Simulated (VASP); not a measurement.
# CdGa15P15O (a cell with a defect) in VASP: single point with PBE

Aim: the single point of CdGa15P15O (a cell with a defect) with PBE.

Program: VASP 6.6.1. These are calculated values, not measurements. Logs are shortened: lines on timing, memory, paths and dates and some standing lists are left out, and cuts for length are marked.

## (1) The cell of the first run

The cell holds a defect, 32 atoms: a = 9.442 Å, b = 9.442 Å, c = 9.442 Å, α = 109.47°, β = 109.47°, γ = 109.47°.

## (2) Single point, PBE

Input file INCAR:

```
PREC = Accurate ; ENCUT = 520
EDIFF = 1E-6 ; ISMEAR = 0
SIGMA = 0.01 ; LREAL = Auto
LASPH = T ; NELM = 120
ALGO = Normal ; ISIF = 2
LWAVE = F ; LCHARG = F
GGA = PE ; NBANDS = 166
GGA_COMPAT = F
```

Input file KPOINTS:

```
Automatic mesh
0
Gamma
  1 1 1
  0.25 0.25 0.25
```

Input file POSCAR:

```
CdGa15P15O
1.0
   -5.4516250000      5.4516250000     -5.4516250000
    5.4516250000      5.4516250000      5.4516250000
    5.4516250000     -5.4516250000     -5.4516250000
Ga Cd P O
15 1 15 1
Direct
    0.0000000000      0.0000000000      0.0000000000
    0.0000000000      0.2500000000      0.7500000000
    0.0000000000      0.5000000000      0.5000000000
    0.0000000000      0.7500000000      0.2500000000
    0.2500000000      0.0000000000      0.7500000000
    0.2500000000      0.2500000000      0.5000000000
    0.2500000000      0.7500000000      0.0000000000
    0.5000000000      0.0000000000      0.5000000000
    0.5000000000      0.2500000000      0.2500000000
    0.5000000000      0.5000000000      0.0000000000
    0.5000000000      0.7500000000      0.7500000000
    0.7500000000      0.0000000000      0.2500000000
    0.7500000000      0.2500000000      0.0000000000
    0.7500000000      0.5000000000      0.7500000000
    0.7500000000      0.7500000000      0.5000000000
    0.2500000000      0.5000000000      0.2500000000
    0.0000000000      0.0000000000      0.7500000000
    0.0000000000      0.2500000000      0.5000000000
    0.0000000000      0.5000000000      0.2500000000
    0.0000000000      0.7500000000      0.0000000000
    0.2500000000      0.0000000000      0.5000000000
    0.2500000000      0.2500000000      0.2500000000
    0.2500000000      0.5000000000      0.0000000000
    0.2500000000      0.7500000000      0.7500000000
    0.5000000000      0.0000000000      0.2500000000
    0.5000000000      0.2500000000      0.0000000000
    0.5000000000      0.5000000000      0.7500000000
    0.7500000000      0.0000000000      0.0000000000
    0.7500000000      0.2500000000      0.7500000000
    0.7500000000      0.5000000000      0.5000000000
    0.7500000000      0.7500000000      0.2500000000
    0.5000000000      0.7500000000      0.5000000000
```

Potentials or basis: VASP PAW PBE potentials, release 64 (Ga_d, Cd, P, O).

Started as:

```sh
> cat potpaw_PBE.64/Ga_d/POTCAR potpaw_PBE.64/Cd/POTCAR potpaw_PBE.64/P/POTCAR potpaw_PBE.64/O/POTCAR > POTCAR
> mpirun -np 1 vasp_std > vasp.out
```

OUTCAR:

```text
PREC = Accurate
   ENCUT = 520
   EDIFF = 1E-6
   ISMEAR = 0
   LREAL = Auto
   LASPH = T
   NELM = 120
   ISIF = 2
   GGA = PE

 ion  position               nearest neighbor table
   1  0.000  0.000  0.000-  17 2.36  20 2.36  22 2.36  28 2.36
   2  0.000  0.250  0.750-  17 2.36  18 2.36  23 2.36  29 2.36
   3  0.000  0.500  0.500-  18 2.36  19 2.36  24 2.36  30 2.36
   4  0.000  0.750  0.250-  19 2.36  20 2.36  21 2.36  31 2.36
   5  0.250  0.000  0.750-  17 2.36  21 2.36  24 2.36  26 2.36
   6  0.250  0.250  0.500-  18 2.36  21 2.36  22 2.36  27 2.36
[... 24 lines left out ...]
  31  0.750  0.750  0.250-   4 2.36  10 2.36  12 2.36  15 2.36
  32  0.500  0.750  0.500-   8 2.36  11 2.36  15 2.36  16 2.36

  LATTYP: Found a body centered cubic cell.
 ALAT       =    10.9032500000

  Lattice vectors:

 A1 = (  -5.4516250000,   5.4516250000,  -5.4516250000)
 A2 = (   5.4516250000,   5.4516250000,   5.4516250000)
 A3 = (   5.4516250000,  -5.4516250000,  -5.4516250000)

Analysis of symmetry for initial positions (statically):
=====================================================================
 Subroutine PRICEL returns:
 Original cell was already a primitive cell.

 Routine SETGRP: Setting up the symmetry group for a
 body centered cubic supercell.

 Subroutine GETGRP returns: Found  6 space group operations
 (whereof  2 operations were pure point group operations)
 out of a pool of 48 trial point group operations.

The static configuration has the point symmetry C_1h.
 The point group associated with its full space group is C_3v.

Analysis of symmetry for dynamics (positions and initial velocities):
=====================================================================
 Subroutine PRICEL returns:
 Original cell was already a primitive cell.

 Routine SETGRP: Setting up the symmetry group for a
 body centered cubic supercell.

 Subroutine GETGRP returns: Found  6 space group operations
 (whereof  2 operations were pure point group operations)
 out of a pool of 48 trial point group operations.

The dynamic configuration has the point symmetry C_1h.
 The point group associated with its full space group is C_3v.

 Subroutine INISYM returns: Found  6 space group operations
 (whereof  2 operations are pure point group operations),
 and found     1 'primitive' translations

----------------------------------------------------------------------------------------

                                     Primitive cell

[... 132 lines left out ...]
   ISIF   =      2    stress and relaxation
   ISYM   =      2    0-nonsym 1-usesym 2-fastsym
   POTIM  = 0.5000    time-step for ionic-motion
   TEBEG  =    0.0;   TEEND  =   0.0 temperature during run
   PSTRESS=    0.0 pullay stress
   NELECT =     288.0000    total number of electrons
   NUPDOWN=      -1.0000    fix difference up-down
   EMIN   =  10.00;   EMAX   =-10.00  energy-range for DOS
   EFERMI =   0.00;   METHOD = LEGACY
   ISMEAR =     0;   SIGMA  =   0.01  broadening in eV -4-tet -1-fermi 0-gaus
   EFERMI_NEDOS =   21; number of points for ismear=-14 and -15
   IALGO  =     38    algorithm
   IMIX   =      4    mixing-type and parameters
     AMIX     =   0.40;   BMIX     =  1.00
     AMIX_MAG =   1.60;   BMIX_MAG =  1.00
  volume/ion in A,a.u.               =      20.25       136.67
  Fermi-wavevector in a.u.,A,eV,Ry     =   1.249280  2.360796 21.234610  1.560700
  Thomas-Fermi vector in A             =   2.383328
   LORBIT       =      0    0 simple, 1 ext, 2 COOP (PROOUT), +10 PAW based schemes
   GGA     = PE    functional components
   LHFCALC =     F    Hartree Fock is set to
   AEXX    =    0.0000 exact exchange contribution
   IVDW    =     0    specifies the selected vdW correction
   LEPSILON=     F    determine dielectric tensor
   LRPA    =     F    only Hartree local field effects (RPA)
 non-spin polarized calculation
 Gauss-broadening in eV      SIGMA  =   0.01
  energy-cutoff  :      520.00
  volume of cell :      648.09
 maximum number of plane-waves:     17508
 NGX is ok and might be reduce to    70
   NGX = 35   NGY = 35   NGZ = 35

 number of electron     287.9999749 magnetization

 Free energy of the ion-electron system (eV)
  ---------------------------------------------------
  ext. energy  EPLUGINS =         0.00000000
  ---------------------------------------------------
  free energy    TOTEN  =      -141.02753571 eV

  energy without entropy =     -141.02753571  energy(sigma->0) =     -141.02753571

 E-fermi :   4.2078     XC(G=0):  -9.7717

 val. band max:        4.1254687232   @ k =   0.2500   0.2500   0.2500
 cond. band min:       5.4012845843   @ k =   0.2500   0.2500   0.2500
 fundamental gap:      1.2758158612
 Fermi energy:         4.2078326870

 k-point     1 :       0.2500    0.2500    0.2500
  band No.  band energies     occupation
      1     -12.6251      2.00000
      2     -10.4633      2.00000
      3     -10.4633      2.00000
      4     -10.4613      2.00000
      5     -10.4574      2.00000
      6     -10.4574      2.00000
[... 148 lines left out ...]
    155       6.9656      0.00000
    156       6.9833      0.00000
 [bands above 156 left out]

------------------------ aborting loop because EDIFF is reached ----------------------------------------

  FORCE on cell =-STRESS in cart. coord.  units (eV):
  Direction    XX          YY          ZZ          XY          YZ          ZX
  --------------------------------------------------------------------------------------
  -------------------------------------------------------------------------------------
  Total        9.8093542      9.8093542      9.8093542     -0.9622759      0.9622759      0.9622759
  in kB       24.2500749     24.2500749     24.2500749     -2.3788785      2.3788785      2.3788785
  external PRESSURE =      24.2500749 kB  Pullay stress =       0.0000000 kB

 VOLUME and BASIS-vectors are now :
 -----------------------------------------------------------------------------
  energy-cutoff  :      520.00
  volume of cell :      648.09
      direct lattice vectors                 reciprocal lattice vectors
    -5.451625000  5.451625000 -5.451625000     0.000000000  0.091715773 -0.091715773
     5.451625000  5.451625000  5.451625000     0.091715773  0.091715773  0.000000000
     5.451625000 -5.451625000 -5.451625000     0.091715773  0.000000000 -0.091715773

 POSITION                                       TOTAL-FORCE (eV/Angst)
 -----------------------------------------------------------------------------------
      0.00000      0.00000      0.00000         0.117228      0.117228     -0.232123
      5.45162     -2.72581     -2.72581         0.117228      0.232123     -0.117228
      5.45162      0.00000      0.00000        -0.161309      0.235296      0.258241
      5.45162      2.72581      2.72581        -0.161309     -0.258241     -0.235296
      2.72581     -2.72581     -5.45162        -0.116610      0.034048     -0.034048
      2.72581      0.00000     -2.72581        -0.258241      0.235296      0.161309
[... 24 lines left out ...]
      1.36291      6.81453     -1.36291         0.239566     -0.105440      0.220553
      4.08872      4.08872     -1.36291         0.862048      0.862048     -0.862048
 -----------------------------------------------------------------------------------
    total drift:                                0.000155      0.000155     -0.000155

  FREE ENERGIE OF THE ION-ELECTRON SYSTEM (eV)
  ---------------------------------------------------
  free  energy   TOTEN  =      -141.0275357122 eV

  energy  without entropy=     -141.0275357122  energy(sigma->0) =     -141.02753571
```

stdout:

```text
POSCAR found type information on POSCAR GaCdP O
 POSCAR found :  4 types and      32 ions
 scaLAPACK will be used
 LDA part: xc-table for (Slater+PW92), standard interpolation
 POSCAR, INCAR and KPOINTS ok, starting setup
 FFT: planning ... GRIDC
 FFT: planning ... GRID_SOFT
 FFT: planning ... GRID
 WAVECAR not read
 entering main loop
```

Run time: 5.4 min. Hardware: 1 thread of Intel Xeon 8481C, shared host; peak memory 0.77 GiB.

What came out:

```
Free energy            : -141.0275 eV
Pressure               : 2.4 GPa
Largest force          : 1.739 eV/Å
Band gap on the k mesh : 1.28 eV
```

Forces in eV/Å, atoms in the order of the input:
```
Ga   0.117  0.117 -0.232
Ga   0.117  0.232 -0.117
Ga  -0.161  0.235  0.258
Ga  -0.161 -0.258 -0.235
Ga  -0.117  0.034 -0.034
Ga  -0.258  0.235  0.161
Ga  -0.258 -0.161 -0.235
Ga  -0.581 -0.581 -0.628
Ga   0.235 -0.258  0.161
Ga   0.235 -0.161  0.258
Ga  -0.581  0.628  0.581
Ga   0.034 -0.117 -0.034
Ga   0.232  0.117 -0.117
Ga   0.034  0.034  0.117
Ga   0.628 -0.581  0.581
Cd   0.857  0.857 -0.857
P    0.118 -0.204  0.204
P   -0.050 -0.094  0.050
P    1.202 -0.889  0.889
P   -0.050 -0.050  0.094
P   -0.105 -0.221 -0.240
P   -0.889 -0.889 -1.202
P   -0.889  1.202  0.889
P   -0.105  0.240  0.221
P   -0.221 -0.105 -0.240
P   -0.094 -0.050  0.050
P   -0.221  0.240  0.105
P   -0.204  0.118  0.204
P   -0.204 -0.204 -0.118
P    0.240 -0.221  0.105
P    0.240 -0.105  0.221
O    0.862  0.862 -0.862
```

Caveat: the k points lie up to 0.81 Å⁻¹ apart, too coarse for converged energies, forces and pressures.
